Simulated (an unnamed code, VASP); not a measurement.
# Cross-check of CaSe (Fm-3m) between VASP and the unnamed code, part 2 of 2

Aim: how closely do two programs agree when they are given the same cell, functional and k mesh? The cell is taken from a series of runs on this material, whose earlier steps may have relaxed, scaled, displaced or heated it; both programs get it as it stands.

VASP 6.6.1 and the unnamed code.

So far. Step 2 (VASP: single point, HSE06): The run ends at a pressure of 2.09 GPa.

### 3. The unnamed code: single point, HSE06

Level of this step: the unnamed code beside VASP: Kohn-Sham DFT, plane waves, HSE06 (unnamed code).

The unnamed code runs on its PAW soft_1 files.

The same cell, functional, mesh and smearing now go to the unnamed code.

File input.yaml:

```yaml
crystal:
  lattice:
    - [0.0, 2.9346487945, 2.9346487945]
    - [2.9346487945, 0.0, 2.9346487945]
    - [2.9346487945, 2.9346487945, 0.0]
  atoms:
    - { symbol: Ca, position: [0.0, 0.0, 0.0] }
    - { symbol: Se, position: [0.5, 0.5, 0.5] }
basis:
  ecutwfc: 420
  xc_grid: 2
hamiltonian:
  xc: hse06
  pseudopotentials: { kind: paw, paw: { folder: soft_1 } }
kpoints:
  mp_grid: { grid: [6, 6, 6] }
scf:
  occupations: { method: fermi_dirac, width: 0.01 }
  max_iter: 150
output:
  forces: true
  stress: true
checkpoint:
  write: "../hse06.run"
  compress: false
  write_wavefunctions: false
  write_every: 100000
```

Run with:

```console
dft run input.yaml --threads 4 --pin off --max-ram 15073MiB --backend cpu --events-out ev --progress --plain --runs-dir out
```

Numbers of over 12 decimals in the logs are rounded to 6 here.

What it wrote:

```text
Warning: output.stress: scf.convergence.dr2_threshold = 1e-7 eV (the SCF's general default) is looser than the 2e-10 eV advised for a printed stress (1e-10 eV for each atom of the cell: 2). What an SCF threshold leaves in a stress goes as its square root, and in the free energy as the threshold itself, and one threshold admits the most on a small cell: [figures from the program's tests cut] Set scf.convergence.dr2_threshold to 2e-10 eV or tighter. The threshold is an SCF's pass mark: one that does not reach it within its budget of iterations ends unconverged, or closes short of it on a stop that the run arms, and scf.convergence.dr2_threshold's page says what that costs each kind of run
Warning: output.stress: scf.exx.energy_threshold = 1e-6 eV is looser than the 2e-8 eV advised for a stress under a hybrid functional (1e-8 eV for each atom of the cell: 2). Every SCF of the exchange loop can meet its threshold on dr2 while the loop round them stops early: no threshold on dr2 bounds what that leaves in the stress. Set scf.exx.energy_threshold to 2e-8 eV or tighter. The threshold is the loop's pass mark: a loop that does not reach it within its budget of cycles ends unconverged, and scf.exx.energy_threshold's page has the law
Engine: dft, x86_64-unknown-linux-gnu
Pseudopotentials: kind: paw
Pseudopotential: Ca, paw, valence charge 10, recommended cutoff 420 eV (normal), soft_1/Ca.paw
Pseudopotential: Se, paw, valence charge 16, recommended cutoff 420 eV (normal), soft_1/Se.paw
Functional definition: HSE06
  parameter a = 0.25
  parameter omega = 0.11/bohr
  exchange = pbe_x - a*pbe_x_sr(omega) + a*exact_x_sr(omega)
  correlation = pbe_c
Crystal: 2 atoms, lattice volume = 50.547 Å³
Basis set: ecut = 420 eV, 965 PW (Γ), exchange–correlation on 60×60×60 points (8 copies of the dense FFT grid, shifted against one another)
Bands: 17, of which v1, the nominal top of the filled ones, is band 13 counted from 1 (12 counted from 0)
Symmetry: 48 space group operations
Space group: Fm-3m (ITA 225), of the structure as read, at distance tolerance 3.7e-5 Å
k-points: 16 of 216
Non-local potential: Ca, projectors of the file, l = 0: 3, l = 1: 2, l = 2: 2
Non-local potential: Se, projectors of the file, l = 0: 2, l = 1: 2, l = 2: 3, l = 3: 1
PAW form: soft (Blöchl's): semilocal exchange-correlation on the pseudo side does not see the compensation charge
PAW frozen core: Ca, regenerated for the run's functional, and the local potential with it (the file was generated under x = pbe(κ = 0.804, μ = 0.219515), c = pbe(β = 0.066725))
PAW frozen core: Se, regenerated for the run's functional, and the local potential with it (the file was generated under x = pbe(κ = 0.804, μ = 0.219515), c = pbe(β = 0.066725))
PAW one-centre angular grid: Ca, 110 points (default); XC on 64 Gauss nodes
PAW one-centre angular grid: Se, 590 points (default); XC on 64 Gauss nodes
Initial density: superposition of atomic densities (chi_scale 0.1, normalization cell, long waves kept (reshape's long-wave potential 0.00 eV rms))
Initial wavefunctions: pseudopotential atomic-orbital guess
Functional: x = pbe(κ = 0.804, μ = 0.219515), c = pbe(β = 0.066725), warm-up for x = pbe(κ = 0.804, μ = 0.219515) + 0.25 (exact − pbe) at short range (hse, ω = 0.207870 Å⁻¹), c = pbe(β = 0.066725); HSE06 as pw.x's `hse` composes it (authors' and Libxc's form: `xc: wpbeh`)
SCF iter   1: F=—  HF=-7291.094337 eV  |F-HF|=—  |Δ(HF+E_count)|=         —  Δρ=6.17e-2  dr2=3.17e0  ethr=1.00e-1  ⟨swp⟩=8.0  Hψ=953  notcnv=0
preconditioner: auto → none  [insulator: Δε(μ)=0.457 eV  Ē_g=7.289 eV  σ=0.010 eV  W_gap=1.00  n_scr=14 (ndim 8)  ℏωp=14.8 eV  f_vac=0.000  D(μ)=0.00/eV (n_scr^D=0)]
SCF iter   2: F=—  HF=-7290.098548 eV  |F-HF|=—  |Δ(HF+E_count)|=   9.96e-1  Δρ=2.45e-2  dr2=3.85e-1  ethr=1.22e-2  ⟨swp⟩=5.8  Hψ=856  notcnv=0  defer=7
SCF iter   3: F=—  HF=-7289.991426 eV  |F-HF|=—  |Δ(HF+E_count)|=   1.07e-1  Δρ=1.08e-2  dr2=3.96e-2  ethr=1.48e-3  ⟨swp⟩=5.1  Hψ=754  notcnv=0  defer=4
iter 4 solved again at ethr=7.05e-6 eV; its pass at ethr=1.52e-4 eV (dr2=1.83e-3 eV) is discarded
SCF iter   4: F=—  HF=-7289.998969 eV  |F-HF|=—  |Δ(HF+E_count)|=   7.54e-3  Δρ=1.86e-3  dr2=1.97e-3  ethr=7.05e-6  ⟨swp⟩=5.1  Hψ=1450  notcnv=0  defer=6
SCF iter   5: F=-7289.998707 eV  HF=-7289.998783 eV  |F-HF|=7.57e-5  |Δ(HF+E_count)|=   1.86e-4  Δρ=5.73e-4  dr2=1.70e-4  ethr=7.05e-6  ⟨swp⟩=5.2  Hψ=889  notcnv=0  defer=1
SCF 1 stopped early in 5 iterations: F = -7289.998707 eV  dr2 = 1.70e-4
  greatest PAW one-centre occupation: 1.000 electrons in one spin orbital (limit 2), on the Se atom at site 1 (counted from 0), in its partial waves of l = 2
Initial density: handed on by an earlier stage of this run
Initial wavefunctions: those handed on with the density
Functional: x = pbe(κ = 0.804, μ = 0.219515) + 0.25 (exact − pbe) at short range (hse, ω = 0.207870 Å⁻¹), c = pbe(β = 0.066725); HSE06 as pw.x's `hse` composes it (authors' and Libxc's form: `xc: wpbeh`)
Exchange kernel: α = 0.2500, screened, ω = 0.2079 Å⁻¹, Wigner–Seitz truncation, v(0) = 1046.7613 eV·Å³, q-mesh 6×6×6, nearest image of the exchange supercell L = 24.90 Å, pair-density grid 15×15×15, without the augmentation charges, whose exchange is taken in its separable form by FFT convolution over the k-point mesh (sized by the pseudopotential files, 24×24×24 at the most), smooth part of the exact exchange by density-matrix convolution
Frozen-core exchange: fock
SCF iter   1: F=—  HF=-7292.545175 eV  |F-HF|=—  |Δ(HF+E_count)|=         —  Δρ=3.72e-3  dr2=1.29e-2  ethr=6.54e-6  ⟨swp⟩=7.5  Hψ=1226  notcnv=0
preconditioner: auto → none  [insulator: Δε(μ)=2.985 eV  Ē_g=10.811 eV  σ=0.010 eV  W_gap=1.00  n_scr=14 (ndim 8)  ℏωp=14.8 eV  f_vac=0.000  D(μ)=0.00/eV (n_scr^D=0)]
SCF iter   2: F=—  HF=-7292.536119 eV  |F-HF|=—  |Δ(HF+E_count)|=   9.06e-3  Δρ=1.66e-3  dr2=1.22e-3  ethr=6.54e-6  ⟨swp⟩=4.8  Hψ=1009  notcnv=0
SCF iter   3: F=—  HF=-7292.543375 eV  |F-HF|=—  |Δ(HF+E_count)|=   7.26e-3  Δρ=5.43e-4  dr2=1.80e-4  ethr=2.80e-6  ⟨swp⟩=5.0  Hψ=878  notcnv=0  defer=3
SCF iter   4: F=—  HF=-7292.543310 eV  |F-HF|=—  |Δ(HF+E_count)|=   6.49e-5  Δρ=1.12e-4  dr2=1.67e-5  ethr=6.58e-7  ⟨swp⟩=3.6  Hψ=666  notcnv=0  defer=1
SCF iter   5: F=-7292.543472 eV  HF=-7292.543476 eV  |F-HF|=4.84e-6  |Δ(HF+E_count)|=   1.66e-4  Δρ=8.55e-5  dr2=6.09e-6  ethr=1.90e-8  ⟨swp⟩=5.0  Hψ=848  notcnv=0  defer=1
SCF 2 stopped early in 5 iterations: F = -7292.543472 eV  dr2 = 6.09e-6
hybrid outer 1: dexx = +8.982e-3 eV, tail = 4.87e-5 eV
Exchange kernel: α = 0.2500, screened, ω = 0.2079 Å⁻¹, Wigner–Seitz truncation, v(0) = 1046.7613 eV·Å³, q-mesh 6×6×6, nearest image of the exchange supercell L = 24.90 Å, pair-density grid 15×15×15, without the augmentation charges, whose exchange is taken in its separable form by FFT convolution over the k-point mesh (sized by the pseudopotential files, 24×24×24 at the most), smooth part of the exact exchange by density-matrix convolution
Frozen-core exchange: fock
SCF iter   1: F=—  HF=-7292.543600 eV  |F-HF|=—  |Δ(HF+E_count)|=         —  Δρ=4.34e-5  dr2=9.87e-7  ethr=9.37e-7  ⟨swp⟩=5.9  Hψ=699  notcnv=0
preconditioner: auto → none  [insulator: Δε(μ)=2.911 eV  Ē_g=10.680 eV  σ=0.010 eV  W_gap=1.00  n_scr=14 (ndim 8)  ℏωp=14.8 eV  f_vac=0.000  D(μ)=0.00/eV (n_scr^D=0)]
SCF iter   2: F=—  HF=-7292.543600 eV  |F-HF|=—  |Δ(HF+E_count)|=   1.11e-8  Δρ=1.78e-5  dr2=9.75e-8  ethr=3.62e-9  ⟨swp⟩=4.2  Hψ=795  notcnv=0
SCF iter   3: F=—  HF=-7292.543601 eV  |F-HF|=—  |Δ(HF+E_count)|=   4.12e-7  Δρ=7.15e-6  dr2=2.07e-8  ethr=1.49e-10  ⟨swp⟩=5.1  Hψ=904  notcnv=0  defer=2
SCF iter   4: F=-7292.543601 eV  HF=-7292.543601 eV  |F-HF|=4.31e-9  |Δ(HF+E_count)|=   1.38e-8  Δρ=2.75e-6  dr2=5.07e-9  ethr=5.90e-11  ⟨swp⟩=3.0  Hψ=658  notcnv=0
SCF 3 converged in 4 iterations: F = -7292.543601 eV  dr2 = 5.07e-9
  Residual-converged pass: ⟨swp⟩=2.9  Hψ=499  notcnv=0  max |occ|·‖R‖ = 2.4e-6 eV (tolerance 2.4e-6 eV)  dr2=5.29e-9  dr2_onsite=2.19e-9  max |Δocc| = 0.0e0
hybrid outer 2: dexx = +5.136e-7 eV, tail = 2.36e-8 eV, Δε = 4.38e-3 eV (about 1.55e-4 eV left of the loop's levels)
hybrid SCF converged: 2 outer / 9 inner (+5 warm-up), last move |dexx| = 5.14e-7 eV, tail = 2.36e-8 eV
Stability not checked: this state was not tested for a lower state beside it, because the functional holds exact exchange (a hybrid, or Hartree-Fock), whose exchange loop this test does not read (fock_operator; see scf.lower_state_search)
Free energy (F): -7292.543601 eV
Frozen-core exchange: fock
Harris-Foulkes:  -7292.543601 eV  (|F-HF|=4.31e-9)
Internal energy: -7292.543601 eV  (E = F + TS)
E sigma→0 (E₀):  -7292.543601 eV
Fermi energy:    8.057531 eV
--- Per-component energies (eV) ---
  E_band       = -577.879987
  E_kinetic    = 366.711559
  E_local      = -3403.103303  (includes V_loc(G=0)·N_el)
  E_nonlocal   = -266.607837
  E_hartree    = 1652.427035
  E_xc         = -172.837404
  E_vxc        = -200.794233  (∫ρ·V_xc dr)
  E_exx        = -97.208266  (= α·E_x^exact, valence–valence)
  E_paw        = -2940.715633  (= ΣΔE_a)
  E_vpaw       = -184.524573  (= ΣTr[D̂ρ^β])
  E_aug_tail   = -0.000398  (compensation charges beyond the density's cutoff)
  E_ewald      = -2429.986157
  E_core_change = -1.223197  (= ΣΔE_core)
  E_smearing   = -0.000000  (= −TS)
  E_closure    = -0.000000  (closes the sum)
  Σ components = -7292.543601   (vs F -7292.543601, Δ=9.09e-13)
--- Forces (eV/Å), atoms counted from 1 ---
  atom   1  Ca    -0.00000000     0.00000000    -0.00000000
  atom   2  Se    -0.00000000     0.00000000    -0.00000000
  max |Σ_I F_I| component: 3.73e-29 eV/Å
--- Stress (GPa, compression-positive) ---
        2.009969       0.000000      -0.000000
       -0.000000       2.009969       0.000000
        0.000000       0.000000       2.009969
  P = ⅓ Tr σ = 2.0100 GPa (20.100 kbar)
--- Band table (eV; the first three rows and the last of 16) ---
  k-point 0: bands = [... 9 lower, -6.3771, 6.6024, 6.6024, 6.6024, 11.0377]
  k-point 1: bands = [... 9 lower, -6.1835, 5.3310, 6.1913, 6.1913, 11.3483]
  k-point 2: bands = [... 9 lower, -5.7611, 3.6230, 5.5569, 5.5569, 11.5836]
  k-point 15: bands = [... 9 lower, -5.5903, 4.0117, 4.8290, 4.9207, 10.9707]
  guard bands above this table: 3 of the run's 17 bands. The solve was not asked for them (output.publish_guard_bands: true or output.eigenvalues: true publishes all)
```

The job ended after 7.8 s (4 threads of Intel Xeon 6975P-C (Granite Rapids), shared host; peak memory 1.6 GiB).

The column dr2 measures how far the density is from self-consistency, as an energy; F and HF (Harris–Foulkes) agree once it is small.

The run ends at a pressure of 2.01 GPa.

### 4. Differences

Known differences besides the potentials themselves: exact exchange at q = 0 is treated differently, which shows on coarse meshes; VASP keeps PBE cores, the unnamed code makes them for the functional; the data sets hold 26 valence electrons in the unnamed code (on its PAW soft_1 files) and 16 in VASP; the cutoff is 420 eV in the unnamed code and 400 eV in VASP; VASP takes a coarser grid for exact exchange (PRECFOCK = Fast). Total energies have different zeros and are not compared.

Both answers:

```tsv
quantity	unnamed code	VASP	difference
pressure (GPa)	2.01	2.09	-0.08
gap on the k mesh (eV)	2.910	2.919	-0.009
```

A gap on the mesh is an upper bound, since the band edges may lie between its points.

### 5. Outcome

| Property | Result |
| --- | --- |
| difference in gap on the k mesh (single point, HSE06) | -0.0090 eV |

The difference in gap on the k mesh is -0.0090 eV (single point, HSE06), within the 0.08 eV picked in this series as the mark of a large difference. The data sets hold unlike numbers of valence electrons (26 in the unnamed code and 16 in VASP), so part of the differences may come from the potentials. How closely two codes agree says nothing of how well the functional describes the real material.

[Lines on the potential files, build, host, timing and source positions are cut from VASP's logs without a mark.]

[Logs are printed without paths, hosts, clocks, repeated set-up lines and the standing remarks that a program may print on its own settings, such as how far it seeks lower states.]

[Hosts, paths, dates, database ids (printed as entryN), source tags and the programs' standing remarks are cut or masked in the printed files.]

[VASP runs that did not converge can be left out without a line of their own.]
